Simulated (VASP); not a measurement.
Wanted: the native input for a VASP 6.6.1 run.

```yaml
Task: single point
Functional: PBE
Potentials_or_basis: VASP PAW PBE potentials, release 64 (Y_sv, C, B)
Cutoff: 520 eV
k_mesh: 9 × 9 × 1
Occupations: gaussian, width 0.1 eV
Spin: no spin polarisation
Dipole_correction: yes
Further_INCAR_settings: ALGO = Fast; EDIFF = 1e-06; NBANDS = 36
```

The structure of Y4BC2 lies in POSCAR:

```
Y4BC2
1.0
    3.6071298938      0.0000000000      0.0000000000
   -1.8035649469      3.1238661228      0.0000000000
    0.0000000000      0.0000000000     27.8319846323
Y C B
4 2 1
Direct
    0.0000000000      0.0000000000      0.3054040203
    0.3333333333      0.6666666667      0.4021496435
    0.6625601734      0.3251203469      0.5286786386
   -0.0040291882     -0.0080583764      0.6255510590
    0.6666666666      0.3333333333      0.3537768319
    0.3292027287      0.6584054575      0.5718479535
    0.6633754779      1.3267509559      0.6809413584
```

The input as run:

INCAR

```
SYSTEM = Y4BC2
ALGO = Fast ; DIPOL = 0.5 0.5 0.495
EDIFF = 1E-6 ; ENCUT = 520
GGA = PE ; IDIPOL = 3
ISIF = 2 ; ISMEAR = 0
LASPH = .True. ; LCHARG = .False.
LDIPOL = .True. ; LREAL = .False.
LWAVE = .False. ; NBANDS = 36
NELM = 100 ; PREC = Accurate
SIGMA = 0.1
```

KPOINTS

```
k-points
0
Gamma
  9 9 1
  0 0 0
```

Potentials or basis: VASP PAW PBE potentials, release 64 (Y_sv, C, B).

The run is started by

```sh
$ cat potpaw_PBE.64/Y_sv/POTCAR potpaw_PBE.64/C/POTCAR potpaw_PBE.64/B/POTCAR > POTCAR
$ mpirun -np 1 vasp_std > vasp.out
```

It gave:

* Largest force: 0.449 eV/Å
* Band gap on the k mesh: none (metal or under the smearing width)

It took 11 min on 1 thread of Intel(R) Xeon(R) 6975P-C (Granite Rapids), with other jobs on the host, peak memory 0.57 GiB.
